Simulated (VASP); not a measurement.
# Ba2CuTeO6 (I4/m) in VASP: settings compared

One crystal, Ba2CuTeO6, is run at these levels: vdW-DF2, PBE+TS; tasks: band structure, optical spectrum.

All numbers are computed with VASP 6.6.1; they aren't measurements. Logs are shortened: lines on timing, memory, paths and dates and some standing lists are left out, and cuts for length are marked.

## 1. Starting point

It takes space group I4/m (No. 87, tetragonal). Conventional cell: a = 5.590 Å, b = 5.590 Å, c = 8.643 Å, α = 90.00°, β = 90.00°, γ = 90.00°. O (site symmetry m) is surrounded by 1 Te at 1.95 Å and 1 Cu at 2.01 Å. Ba (site symmetry -4) is surrounded by 12 O at 2.81 to 2.98 Å. Around Te (site symmetry 4/m) lie 6 O at 1.89 to 1.95 Å. Around Cu (site symmetry 4/m) lie 4 O at 2.01 Å. O (site symmetry 4) has 1 Te at 1.89 Å as nearest neighbours.

Measurements of this composition are mostly on another form, of space group No. 2.

## 2. Band structure, vdW-DF2

run.py reads:

```python
from ase.calculators.vasp import Vasp
from ase.dft.bandgap import bandgap
from ase.spacegroup import crystal

atoms = crystal(
    ['Ba', 'Te', 'Cu', 'O', 'O'],
    basis=[[0.5, 0.0, 0.25], [0.5, 0.5, 0.0], [0.0, 0.0, 0.0], [0.5, 0.5, 0.219], [0.244, 0.737, 0.0]],
    spacegroup=87,
    setting=1,
    cellpar=[5.5903, 5.5903, 8.6426, 90.0, 90.0, 90.0],
    primitive_cell=True,
)
calc = Vasp(
    directory='calc',
    xc='vdw-df2',
    pp='PBE',
    setups='recommended',
    prec='Accurate',
    encut=520,
    ediff=1e-07,
    ismear=0,
    sigma=0.05,
    lreal=False,
    lasph=True,
    nelm=60,
    algo='Normal',
    isif=2,
    lwave=False,
    lcharg=True,
    lmaxmix=4,
    kpts=[7, 7, 7],
    gamma=True,
)
atoms.calc = calc

print('energy (eV):', atoms.get_potential_energy())
print('free energy (eV):', atoms.get_potential_energy(force_consistent=True))
efermi = calc.get_fermi_level()
print('Fermi level (eV):', efermi)
path = atoms.cell.bandpath(npoints=60, eps=1e-4)
print('path:', path.path)
calc.set(kpts=path.kpts, reciprocal=True, icharg=11, isym=0, lcharg=False)
calc.calculate(atoms)
print('gap on the path (eV):', bandgap(calc, efermi=efermi)[0])
print('direct gap on the path (eV):', bandgap(calc, efermi=efermi, direct=True)[0])
```

Potentials or basis: VASP PAW PBE potentials, release 64 (O, Ba_sv, Te, Cu).

The run is started by

```console
python run.py
```

Output:

```text
<dir> UserWarning: vdW has been enabled, however no location for the vdw_kernel.bindat file has been specified. Set ASE_VASP_VDW environment variable to copy the vdW kernel.
  warnings.warn(
energy (eV): -37.82549782
free energy (eV): -37.82862137
Fermi level (eV): 4.23735394
path: GXYSGZS1NPY1Z,XP
gap on the path (eV): 0.0
direct gap on the path (eV): 0.0
```

OUTCAR:

```text
ENCUT = 520.000000
   EDIFF = 1.00e-07
   GGA = ML
   PREC = Accurate
   ICHARG = 11
   ISIF = 2
   ISMEAR = 0
   ISYM = 0
   NELM = 60
   LASPH = .TRUE.
   LREAL = .FALSE.

 ion  position               nearest neighbor table
   1  0.263  0.756  0.019-   9 1.95  10 2.01   7 2.88   8 2.88   7 2.98   8 2.98
   2  0.719  0.719  0.000-   9 1.89   8 2.81   7 2.81   7 2.81   8 2.81
   3  0.281  0.281  0.000-   9 1.89   8 2.81   7 2.81   7 2.81   8 2.81
   4  0.737  0.244  0.981-   9 1.95  10 2.01   7 2.88   8 2.88   8 2.98   7 2.98
   5  0.244  0.263  0.507-   9 1.95  10 2.01   7 2.88   8 2.88   8 2.98   7 2.98
   6  0.756  0.737  0.493-   9 1.95  10 2.01   8 2.88   7 2.88   8 2.98   7 2.98
   7  0.250  0.750  0.500-   3 2.81   2 2.81   3 2.81   2 2.81   5 2.88   6 2.88   1 2.88   4 2.88
                             1 2.98   6 2.98   5 2.98   4 2.98   9 3.53  10 3.53  10 3.53   9 3.53
   8  0.750  0.250  0.500-   3 2.81   2 2.81   3 2.81   2 2.81   5 2.88   6 2.88   1 2.88   4 2.88
                             4 2.98   6 2.98   5 2.98   1 2.98  10 3.53   9 3.53  10 3.53   9 3.53
   9  0.500  0.500  0.000-   2 1.89   3 1.89   1 1.95   4 1.95   5 1.95   6 1.95   7 3.53   8 3.53
                             7 3.53   8 3.53   7 3.53   8 3.53   7 3.53   8 3.53
  10  0.000  0.000  0.000-   5 2.01   1 2.01   4 2.01   6 2.01   8 3.53   7 3.53   7 3.53   8 3.53
                             8 3.53   7 3.53   8 3.53   7 3.53

IMPORTANT INFORMATION: All symmetrisations will be switched off!
NOSYMM: (Re-)initialisation of all symmetry stuff for point group C_1.

----------------------------------------------------------------------------------------

                                     Primitive cell

  volume of cell :     135.0469

  direct lattice vectors                    reciprocal lattice vectors
    -2.795150000  2.795150000  4.321300000     0.000000000  0.178881276  0.115705922
     2.795150000 -2.795150000  4.321300000     0.178881276  0.000000000  0.115705922
     2.795150000  2.795150000 -4.321300000     0.178881276  0.178881276  0.000000000

  length of vectors
     5.856565609  5.856565609  5.856565609     0.213040774  0.213040774  0.252976327

  position of ions in fractional coordinates (direct lattice)
     0.263000000  0.756000000  0.019000000
     0.719000000  0.719000000  0.000000000
     0.281000000  0.281000000  0.000000000
     0.737000000  0.244000000  0.981000000
     0.244000000  0.263000000  0.507000000
     0.756000000  0.737000000  0.493000000
     0.250000000  0.750000000  0.500000000
     0.750000000  0.250000000  0.500000000
     0.500000000  0.500000000  0.000000000
     0.000000000  0.000000000  0.000000000

  ion indices of the primitive-cell ions
   primitive index   ion index
                 1           1
                 2           2
                 3           3
                 4           4
                 5           5
                 6           6
                 7           7
                 8           8
                 9           9
                10          10

----------------------------------------------------------------------------------------

 KPOINTS: KPOINTS created by Atomic Simulation Env

Read explicit list of k-points.

 Found     60 k-points:

 Following reciprocal coordinates:
            Coordinates               Weight
  0.000000  0.000000  0.000000      0.016667
  0.071429 -0.071429  0.000000      0.016667
  0.142857 -0.142857  0.000000      0.016667
  0.214286 -0.214286  0.000000      0.016667
  0.285714 -0.285714  0.000000      0.016667
  0.357143 -0.357143  0.000000      0.016667
[... 16 lines left out ...]
  0.071429  0.071429 -0.071429      0.016667
  0.142857  0.142857 -0.142857      0.016667
 [... further k-points ...]
   k-points           NKPTS =     60   k-points in BZ     NKDIM =     60   number of bands    NBANDS=     43
   number of dos      NEDOS =    301   number of ions     NIONS =     10
   total plane-waves  NPLWV = 110592
   dimension x,y,z NGX =    48 NGY =   48 NGZ =   48
   dimension x,y,z NGXF=    96 NGYF=   96 NGZF=   96
   ions per type =               6   2   1   1
   NGX,Y,Z   is equivalent  to a cutoff of  13.63, 13.63, 13.63 a.u.
   NGXF,Y,Z  is equivalent  to a cutoff of  27.25, 27.25, 27.25 a.u.
 SYSTEM =  unknown system
   PREC   = accura    normal or accurate (medium, high low for compatibility)
   ISTART =      0    job   : 0-new  1-cont  2-samecut
   ICHARG =     11    charge: 1-file 2-atom 10-const
   ISPIN  =      1    spin polarized calculation?
   LNONCOLLINEAR =      F non collinear calculations
   LSORBIT =      F    spin-orbit coupling
   LASPH  =      T    aspherical Exc in radial PAW
   ENCUT  =  520.0 eV  38.22 Ry    6.18 a.u.  10.89 10.89 10.89*2*pi/ulx,y,z
   NELM   =     60;   NELMIN=  2; NELMDL=  0     # of ELM steps
   EDIFF  = 0.1E-06   stopping-criterion for ELM
   LREAL  =      F    real-space projection
   EDIFFG = 0.1E-05   stopping-criterion for IOM
   NSW    =      0    number of steps for IOM
   IBRION =     -1    ionic relax: 0-MD 1-quasi-New 2-CG
   NFREE  =      0    steps in history (QN), initial steepest desc. (CG)
   ISIF   =      2    stress and relaxation
   ISYM   =      0    0-nonsym 1-usesym 2-fastsym
   POTIM  = 0.5000    time-step for ionic-motion
   TEBEG  =    0.0;   TEEND  =   0.0 temperature during run
   PSTRESS=    0.0 pullay stress
   NELECT =      73.0000    total number of electrons
   NUPDOWN=      -1.0000    fix difference up-down
   EMIN   =  10.00;   EMAX   =-10.00  energy-range for DOS
   EFERMI =   0.00;   METHOD = LEGACY
   ISMEAR =     0;   SIGMA  =   0.05  broadening in eV -4-tet -1-fermi 0-gaus
   EFERMI_NEDOS =   21; number of points for ismear=-14 and -15
   IALGO  =     38    algorithm
   IMIX   =      4    mixing-type and parameters
     AMIX     =   0.40;   BMIX     =  1.00
     AMIX_MAG =   1.60;   BMIX_MAG =  1.00
  volume/ion in A,a.u.               =      13.50        91.13
  Fermi-wavevector in a.u.,A,eV,Ry     =   1.333586  2.520111 24.197289  1.778451
  Thomas-Fermi vector in A             =   2.462433
   LORBIT       =      0    0 simple, 1 ext, 2 COOP (PROOUT), +10 PAW based schemes
   GGA     = ML    functional components
   LHFCALC =     F    Hartree Fock is set to
   AEXX    =    0.0000 exact exchange contribution
   IVDW_NL    =     1    kernel type
   BPARAM     = 6.3000
   IVDW    =     0    specifies the selected vdW correction
   LEPSILON=     F    determine dielectric tensor
   LRPA    =     F    only Hartree local field effects (RPA)
 non-spin polarized calculation
 Gauss-broadening in eV      SIGMA  =   0.05
  energy-cutoff  :      520.00
  volume of cell :      135.05
 maximum number of plane-waves:      3668
 NGX is ok and might be reduce to    48

 number of electron      73.0000006 magnetization

 Free energy of the ion-electron system (eV)
  ---------------------------------------------------
  ext. energy  EPLUGINS =         0.00000000
  ---------------------------------------------------
  free energy    TOTEN  =       -38.28041373 eV

  energy without entropy =      -38.27597874  energy(sigma->0) =      -38.27819623

 E-fermi :   4.2946     XC(G=0): -10.8014

 val. band max:        4.2918155267   @ k =   0.3571  -0.3571   0.0000
 cond. band min:       4.3010279428   @ k =   0.1773  -0.1773   0.1773
 fundamental gap:      0.0092124160
 Fermi energy:         4.2945697674

 k-point     1 :       0.0000    0.0000    0.0000
  band No.  band energies     occupation
      1     -21.1449      2.00000
      2     -20.9112      2.00000
      3     -15.3049      2.00000
      4     -13.4005      2.00000
      5     -13.2087      2.00000
      6     -13.2087      2.00000
[... 35 lines left out ...]
     42       9.7002      0.00000
     43       9.7002      0.00000

 k-point     2 :       0.0714   -0.0714    0.0000
  band No.  band energies     occupation
      1     -21.1390      2.00000
      2     -20.9146      2.00000
      3     -15.3077      2.00000
      4     -13.4074      2.00000
      5     -13.2208      2.00000
      6     -13.2146      2.00000
[... 35 lines left out ...]
     42       9.7768      0.00000
     43       9.8181      0.00000

 k-point     3 :       0.1429   -0.1429    0.0000
  band No.  band energies     occupation
      1     -21.1222      2.00000
      2     -20.9242      2.00000
      3     -15.3168      2.00000
      4     -13.4265      2.00000
      5     -13.2483      2.00000
      6     -13.2312      2.00000
[... 35 lines left out ...]
     42       9.9945      0.00000
     43      10.1062      0.00000

 k-point     4 :       0.2143   -0.2143    0.0000
  band No.  band energies     occupation
      1     -21.0977      2.00000
      2     -20.9380      2.00000
      3     -15.3330      2.00000
      4     -13.4538      2.00000
      5     -13.2727      2.00000
      6     -13.2540      2.00000
[... 863 lines left out ...]
     42       9.7002      0.00000
     43       9.7003      0.00000

 k-point    23 :       0.0714    0.0714   -0.0714
  band No.  band energies     occupation
      1     -21.1416      2.00000
      2     -20.9125      2.00000
      3     -15.3124      2.00000
      4     -13.3982      2.00000
      5     -13.2128      2.00000
      6     -13.2128      2.00000
[... 35 lines left out ...]
     42       9.7894      0.00000
     43       9.7894      0.00000

 k-point    24 :       0.1429    0.1429   -0.1429
  band No.  band energies     occupation
      1     -21.1320      2.00000
      2     -20.9162      2.00000
      3     -15.3337      2.00000
      4     -13.3908      2.00000
      5     -13.2246      2.00000
      6     -13.2246      2.00000
[... 35 lines left out ...]
     42      10.0430      0.00000
     43      10.0432      0.00000

 [... further k-points ...]
[... 5 lines left out ...]
  --------------------------------------------------------------------------------------
  -------------------------------------------------------------------------------------
  Total       13.7019968      9.0268987     10.4587587      1.2190112     -1.5109847      0.1530596
  in kB      162.5585427    107.0938430    124.0812272     14.4621760    -17.9261073      1.8158772
  external PRESSURE =     131.2445376 kB  Pullay stress =       0.0000000 kB

 VOLUME and BASIS-vectors are now :
 -----------------------------------------------------------------------------
  energy-cutoff  :      520.00
  volume of cell :      135.05
      direct lattice vectors                 reciprocal lattice vectors
    -2.795150000  2.795150000  4.321300000     0.000000000  0.178881276  0.115705922
     2.795150000 -2.795150000  4.321300000     0.178881276  0.000000000  0.115705922
     2.795150000  2.795150000 -4.321300000     0.178881276  0.178881276  0.000000000

 POSITION                                       TOTAL-FORCE (eV/Angst)
 -----------------------------------------------------------------------------------
      1.43112     -1.32490      4.32130         0.536625     -0.728920     -0.036585
      0.00000      0.00000      6.21403         0.018600     -0.010995      1.491814
      0.00000      0.00000      2.42857        -0.018603      0.010994     -1.491815
      1.36403      4.12005      0.00000        -0.536621      0.728920      0.036584
      1.47025      1.36403      0.00000        -0.725941     -0.883187     -0.036984
      1.32490      1.43112      4.32130         0.725938      0.883184      0.036983
      2.79515     -0.00000      2.16065        -0.025077     -0.014327     -0.219251
     -0.00000      2.79515      2.16065         0.025078      0.014328      0.219253
      0.00000      0.00000      4.32130         0.000000      0.000001     -0.000000
      0.00000      0.00000      0.00000        -0.000000      0.000000      0.000001
 -----------------------------------------------------------------------------------
    total drift:                               -0.000010     -0.000004     -0.000005

  FREE ENERGIE OF THE ION-ELECTRON SYSTEM (eV)
  ---------------------------------------------------
  free  energy   TOTEN  =       -38.2804137319 eV

  energy  without entropy=      -38.2759787375  energy(sigma->0) =      -38.27819623

Total vdW correction in eV:     11.9080820
```

INCAR:

```text
AGGAC = 0.000000
ENCUT = 520.000000
SIGMA = 0.050000
ZAB_VDW = -1.886700
EDIFF = 1.00e-07
ALGO = Normal
GGA = ML
PREC = Accurate
ICHARG = 11
ISIF = 2
ISMEAR = 0
ISYM = 0
LMAXMIX = 4
NELM = 60
LASPH = .TRUE.
LCHARG = .FALSE.
LUSE_VDW = .TRUE.
LWAVE = .FALSE.
LREAL = .FALSE.
```

Wall time 12 min (1 thread of Intel Xeon 6975P-C (Granite Rapids), shared host); peak memory 1 GiB.

Results:

| Item | Value |
| --- | --- |
| Band gap along the path | none (metal or under the smearing width) |

Levels at the corners of the path, in eV from the Fermi level:
```csv
point,band 34,band 35,band 36,band 37,band 38,band 39
Γ,-0.51,-0.40,-0.34,0.63,1.44,4.35
X,-0.60,-0.56,-0.55,0.04,4.52,6.55
Y,-0.94,-0.65,-0.61,-0.11,4.29,6.52
S,-0.79,-0.71,-0.66,0.20,3.95,6.23
Γ,-0.51,-0.40,-0.34,0.63,1.44,4.35
Z,-0.59,-0.59,-0.38,0.63,3.78,5.81
S1,-0.79,-0.71,-0.66,0.20,3.95,6.23
N,-0.89,-0.82,-0.54,-0.03,3.43,5.30
P,-0.66,-0.60,-0.60,-0.46,4.48,6.75
Y1,-0.94,-0.65,-0.61,-0.11,4.29,6.52
Z,-0.59,-0.59,-0.38,0.63,3.78,5.81
X,-0.60,-0.56,-0.55,0.04,4.52,6.55
P,-0.66,-0.60,-0.60,-0.46,4.48,6.75
```

Caveat: the log is that of the step along the path at fixed density, whose energy, stress, charges and moments have no meaning; the PAW data sets were made with another functional, which shifts forces and pressure a little; spin-orbit coupling is left out, which moves the levels of the heavy elements; an odd number of electrons without spin polarisation forces a metal; a magnetic or distorted state may lie lower; the run has no spin polarisation; semilocal functionals often make such compounds metallic where correlation or magnetic order opens a gap, which also shifts bond lengths.

[end of part 1 of 2]
